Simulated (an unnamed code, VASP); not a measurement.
# ZrO2: VASP beside the unnamed code

One calculation is typed for both programs; each brings its own data sets. How far apart do they land? The structure shown is the end of the unnamed-code relaxation below.

Program: the unnamed code. Level of theory: plane waves, with VASP 6.6.1 beside it; PBEsol. Results are calculated unless marked as measured.

## Step 1: Set-up

Symmetry: Pca2_1, No. 29, orthorhombic system. Conventional cell: a = 5.268 Å, b = 5.063 Å, c = 5.020 Å, α = 90.00°, β = 90.00°, γ = 90.00°. Zr has 7 O at 2.03 to 2.25 Å nearest. Nearest to O lie 3 Zr at 2.03 to 2.15 Å. O has 4 Zr at 2.12 to 2.25 Å nearest. Farther neighbours and most contacts between anions are not listed.

## Step 2: unnamed code: relaxation, PBEsol

The unnamed code runs on its PAW soft_1 files.

This run makes the geometry at which the two programs are then compared.

File input.yaml:

```yaml
crystal:
  lattice:
    - [5.2698407475, 0.0, 0.0]
    - [0.0, 5.0628465525, 0.0]
    - [0.0, 0.0, 5.0198049]
  atoms:
    - { symbol: Zr, position: [0.9687236, 0.7328301, 0.7526781] }
    - { symbol: Zr, position: [0.0312764, 0.2671699, 0.2526781] }
    - { symbol: Zr, position: [0.4687236, 0.2671699, 0.7526781] }
    - { symbol: Zr, position: [0.5312764, 0.7328301, 0.2526781] }
    - { symbol: O, position: [0.6328833, 0.9300573, 0.8914035] }
    - { symbol: O, position: [0.3671167, 0.0699427, 0.3914035] }
    - { symbol: O, position: [0.1328833, 0.0699427, 0.8914035] }
    - { symbol: O, position: [0.8671167, 0.9300573, 0.3914035] }
    - { symbol: O, position: [0.7681275, 0.4618931, 0.9999184] }
    - { symbol: O, position: [0.2318725, 0.5381069, 0.4999184] }
    - { symbol: O, position: [0.2681275, 0.5381069, 0.9999184] }
    - { symbol: O, position: [0.7318725, 0.4618931, 0.4999184] }
kpoints:
  mp_grid: { grid: [5, 6, 6] }
scf:
  occupations: { method: fermi_dirac, width: 0.02 }
hamiltonian:
  xc: pbesol
  pseudopotentials: { kind: paw, paw: { folder: soft_1 }, xc_functional: pbe }
basis:
  ecutwfc: 600
output:
  forces: true
  stress: true
  write_density: true
  write_potential: true
  elf: true
  volumetric_format: npy
relax:
  f_tol: 0.005
  max_steps: 70
  cell: { stress_tol: 0.02, p_target: 0, fix: [c, alpha, beta, gamma] }
```

Run with:

```console
dft run input.yaml --threads 4 --pin off --max-ram 10240MiB --backend cpu --events-out ev --progress --plain --runs-dir out
```

Numbers of over 12 decimals in the logs are rounded to 6 here.

Output:

```text
Engine: dft, aarch64-unknown-linux-gnu
Pseudopotentials: kind: paw
Pseudopotential: Zr, paw, valence charge 12, recommended cutoff 420 eV (normal), soft_1/Zr.paw
Pseudopotential: O, paw, valence charge 6, recommended cutoff 420 eV (normal), soft_1/O.paw
Functional definition: PBEsol
  exchange = pbesol_x
  correlation = pbesol_c
Crystal: 12 atoms, lattice volume = 133.930 Å³
Basis set: ecut = 600 eV, 4481 PW (Γ), exchange–correlation on 90×90×90 points (8 copies of the dense FFT grid, shifted against one another)
Bands: 60, of which v1, the nominal top of the filled ones, is band 48 counted from 1 (47 counted from 0)
Symmetry: 4 space group operations
Space group: Pca21 (ITA 29), of the structure as read, at distance tolerance 5.1e-5 Å
k-points: 48 of 180 (time reversal used)
Non-local potential: Zr, projectors of the file, l = 0: 3, l = 1: 2, l = 2: 2, l = 3: 1
Non-local potential: O, projectors of the file, l = 0: 2, l = 1: 2, l = 2: 1
PAW form: soft (Blöchl's): semilocal exchange-correlation on the pseudo side does not see the compensation charge
PAW frozen core: Zr, regenerated for the run's functional, and the local potential with it (the file was generated under x = pbe(κ = 0.804, μ = 0.219515), c = pbe(β = 0.066725))
PAW frozen core: O, regenerated for the run's functional, and the local potential with it (the file was generated under x = pbe(κ = 0.804, μ = 0.219515), c = pbe(β = 0.066725))
PAW one-centre angular grid: Zr, 590 points (default); XC on 64 Gauss nodes
PAW one-centre angular grid: O, 110 points (default); XC on 64 Gauss nodes
Initial density: superposition of atomic densities (chi_scale 0.1, normalization cell, long waves kept (reshape's long-wave potential 0.01 eV rms))
Initial wavefunctions: pseudopotential atomic-orbital guess
Functional: x = pbesol(κ = 0.804, μ = 0.123457), c = pbesol(β = 0.046)
SCF iter   1: F=—  HF=-21023.270254 eV  |F-HF|=—  |Δ(HF+E_count)|=         —  Δρ=5.30e-2  dr2=3.14e0  ethr=3.10e-3  ⟨swp⟩=6.1  Hψ=10745  notcnv=0  defer=1
preconditioner: auto → Resta (q_TF=auto, 2.581 Å⁻¹)  ε∞=4.2  [insulator: Δε(μ)=3.808 eV  Ē_g=16.795 eV  σ=0.020 eV  W_gap=1.00  n_scr=32 (ndim 8)  ℏωp=30.1 eV  f_vac=0.000  D(μ)=0.00/eV (n_scr^D=0)  ε∞_Penn≈4.2]
SCF iter   2: F=—  HF=-21023.087273 eV  |F-HF|=—  |Δ(HF+E_count)|=   1.83e-1  Δρ=3.13e-2  dr2=9.70e-1  ethr=3.10e-3  ⟨swp⟩=2.0  Hψ=3628  notcnv=0  defer=260
SCF iter   3: F=—  HF=-21023.070412 eV  |F-HF|=—  |Δ(HF+E_count)|=   1.69e-2  Δρ=1.43e-2  dr2=2.80e-1  ethr=1.01e-3  ⟨swp⟩=2.1  Hψ=4076  notcnv=0  defer=260
SCF iter   4: F=—  HF=-21023.016671 eV  |F-HF|=—  |Δ(HF+E_count)|=   5.37e-2  Δρ=2.94e-3  dr2=8.98e-3  ethr=2.92e-4  ⟨swp⟩=2.0  Hψ=4582  notcnv=0  defer=264
SCF iter   5: F=—  HF=-21023.022044 eV  |F-HF|=—  |Δ(HF+E_count)|=   5.37e-3  Δρ=7.49e-4  dr2=6.06e-4  ethr=9.36e-6  ⟨swp⟩=2.0  Hψ=4180  notcnv=0  defer=264
SCF iter   6: F=—  HF=-21023.022230 eV  |F-HF|=—  |Δ(HF+E_count)|=   1.85e-4  Δρ=5.96e-4  dr2=3.88e-4  ethr=6.31e-7  ⟨swp⟩=2.0  Hψ=4185  notcnv=0  defer=264
SCF iter   7: F=—  HF=-21023.022174 eV  |F-HF|=—  |Δ(HF+E_count)|=   5.61e-5  Δρ=9.62e-5  dr2=1.09e-5  ethr=4.04e-7  ⟨swp⟩=2.0  Hψ=3976  notcnv=0  defer=264
SCF iter   8: F=—  HF=-21023.022068 eV  |F-HF|=—  |Δ(HF+E_count)|=   1.05e-4  Δρ=1.49e-5  dr2=2.49e-7  ethr=1.13e-8  ⟨swp⟩=2.0  Hψ=4223  notcnv=0  defer=264
SCF iter   9: F=-21023.022069 eV  HF=-21023.022069 eV  |F-HF|=1.54e-9  |Δ(HF+E_count)|=   2.84e-7  Δρ=2.69e-6  dr2=9.12e-9  ethr=1.04e-10  ⟨swp⟩=8.1  Hψ=17316  notcnv=0
SCF 1 converged in 9 iterations: F = -21023.022069 eV  dr2 = 9.12e-9
  greatest PAW one-centre occupation: 0.996 electrons in one spin orbital (limit 2), on the Zr atom at site 3 (counted from 0), in its partial waves of l = 0
relax step   1: F+E_penalty+E_count = -21023.02206873 eV  Δ(F+E_penalty+E_count) = +0.000e0 eV  max|allowed force component| = 3.369e-2 eV/Å  Δτ_max = 0.0000 Å  P = +1.147 GPa  Ω = 133.930 Å³  fix = [c, alpha, beta, gamma]  reactions: c +3.394 GPa  (9 SCF iters, dr2 threshold 1.00e-7 eV, accepted)
[...]
relax step   6: F+E_penalty+E_count = -21023.02336511 eV  Δ(F+E_penalty+E_count) = -1.327e-4 eV  max|allowed force component| = 2.048e-3 eV/Å  Δτ_max = 0.0029 Å  P = +1.015 GPa  Ω = 133.869 Å³  energy of the carried Pulay correction = +5.409e-6 eV  fix = [c, alpha, beta, gamma]  reactions: c +3.040 GPa  (5 SCF iters, dr2 threshold 7.57e-8 eV, accepted)
[...]
relax step   7: F+E_penalty+E_count = -21023.02335985 eV  Δ(F+E_penalty+E_count) = +5.262e-6 eV  max|allowed force component| = 2.043e-3 eV/Å  Δτ_max = 0.0000 Å  P = +1.015 GPa  Ω = 133.869 Å³  fix = [c, alpha, beta, gamma]  reactions: c +3.040 GPa  stress off target by 7.56e-3 GPa on what of the cell is left free  SCF on the basis re-selected at this cell (its energy is not comparable with the rows above)  (7 SCF iters)
basis re-selected at this cell: Δ(F+E_penalty+E_count) = +5.262e-6 eV, ΔP = -0.000 GPa vs the last step (what re-selecting the basis moved, of the pressure what is left beyond the Pulay correction that the steps carried, after the strain that the cell walked since its last selection, with what the two solves' SCF thresholds leave and, on support functions, any second-order correction that the steps lacked; it is no m [...]
SCF converged after 7 iterations
Free energy (F): -21023.023360 eV
Harris-Foulkes:  -21023.023360 eV  (|F-HF|=0.00e0)
Internal energy: -21023.023360 eV  (E = F + TS)
E sigma→0 (E₀):  -21023.023360 eV
Fermi energy:    13.154542 eV
--- Per-component energies (eV) ---
  E_band       = -293.900864
  E_kinetic    = 2619.853902
  E_local      = -4569.195633  (includes V_loc(G=0)·N_el)
  E_nonlocal   = 715.810355
  E_hartree    = 1565.191060
  E_xc         = -1188.067630
  E_vxc        = -1465.657271  (∫ρ·V_xc dr)
  E_paw        = -12892.677525  (= ΣΔE_a)
  E_vpaw       = -725.095810  (= ΣTr[D̂ρ^β])
  E_aug_tail   = 0.001533  (compensation charges beyond the density's cutoff)
  E_ewald      = -7274.884609
  E_core_change = 0.945187  (= ΣΔE_core)
  E_smearing   = -0.000000  (= −TS)
  E_closure    = 0.000000  (closes the sum)
  Σ components = -21023.023360   (vs F -21023.023360, Δ=0.00e0)
--- Forces (eV/Å), atoms counted from 1 ---
  atom   1  Zr     0.00156876    -0.00204258    -0.00047929
  atom   2  Zr    -0.00156876     0.00204258    -0.00047929
  atom   3  Zr     0.00156876     0.00204258    -0.00047929
  atom   4  Zr    -0.00156876    -0.00204258    -0.00047929
  atom   5  O     -0.00028587    -0.00090088     0.00098279
  atom   6  O      0.00028587     0.00090088     0.00098279
  atom   7  O     -0.00028587     0.00090088     0.00098279
  atom   8  O      0.00028587    -0.00090088     0.00098279
  atom   9  O      0.00022458     0.00009303    -0.00050354
  atom  10  O     -0.00022458    -0.00009303    -0.00050354
  atom  11  O      0.00022458    -0.00009303    -0.00050354
  atom  12  O     -0.00022458     0.00009303    -0.00050354
  max |Σ_I F_I| component: 1.35e-7 eV/Å
--- Stress (GPa, compression-positive) ---
        0.007557       0.000000       0.000000
        0.000000      -0.003539       0.000000
        0.000000       0.000000       3.040024
  P = ⅓ Tr σ = 1.0147 GPa (10.147 kbar)
--- Band table (eV; the first three rows and the last of 48) ---
  k-point 0: bands = [... 44 lower, 10.5559, 10.9645, 11.0933, 11.2153, 15.6407, 15.6868, 15.8509, 16.1930, ... 8 higher]
  k-point 1: bands = [... 44 lower, 10.3151, 10.9114, 11.0464, 11.1332, 15.4912, 15.6451, 15.8561, 16.1551, ... 8 higher]
  k-point 2: bands = [... 44 lower, 10.6400, 10.8960, 10.9569, 10.9918, 15.2476, 15.5868, 15.6860, 15.9660, ... 8 higher]
  k-point 47: bands = [... 44 lower, 10.3397, 10.3397, 10.5058, 10.5058, 15.2698, 15.2698, 15.4303, 15.4303, ... 8 higher]
--- Relaxed structure (6 steps of the walk, 6 accepted, 1 SCFs on fresh bases) ---
  F+E_penalty+E_count = -21023.02335985 eV   max|allowed force component| = 2.043e-3 eV/Å   (the final SCF, on the basis selected at the relaxed cell)
  cell:  # Å, volume = 133.8688 Å³
    - [5.267539, 0, 0]
    - [0, 5.062730, 0]
    - [0, 0, 5.0198049]
  atoms:
    - { symbol: Zr, position: [0.968707, 0.732784, 0.753954] }
    - { symbol: Zr, position: [0.031293, 0.267216, 0.253954] }
    - { symbol: Zr, position: [0.468707, 0.267216, 0.753954] }
    - { symbol: Zr, position: [0.531293, 0.732784, 0.253954] }
    - { symbol: O, position: [0.631229, 0.928134, 0.888867] }
    - { symbol: O, position: [0.368771, 0.071866, 0.388867] }
    - { symbol: O, position: [0.131229, 0.071866, 0.888867] }
    - { symbol: O, position: [0.868771, 0.928134, 0.388867] }
    - { symbol: O, position: [0.767399, 0.461500, 1.001179] }
    - { symbol: O, position: [0.232601, 0.538500, 0.501179] }
    - { symbol: O, position: [0.267399, 0.538500, 1.001179] }
    - { symbol: O, position: [0.732601, 0.461500, 0.501179] }
```

Together with a second run for the bands (not shown), it took 2.6 min on 4 threads of Arm Neoverse V1, shared host.

(Continued in part 2 of 2.)

[Lines on the potential files, build, host, timing and source positions are cut from VASP's logs without a mark.]

[Logs are printed without paths, hosts, clocks, repeated set-up lines and the standing remarks that a program may print on its own settings, such as how far it seeks lower states.]

[Hosts, paths, dates, database ids (printed as entryN), source tags and the programs' standing remarks are cut or masked in the printed files.]

[VASP runs that did not converge can be left out without a line of their own.]
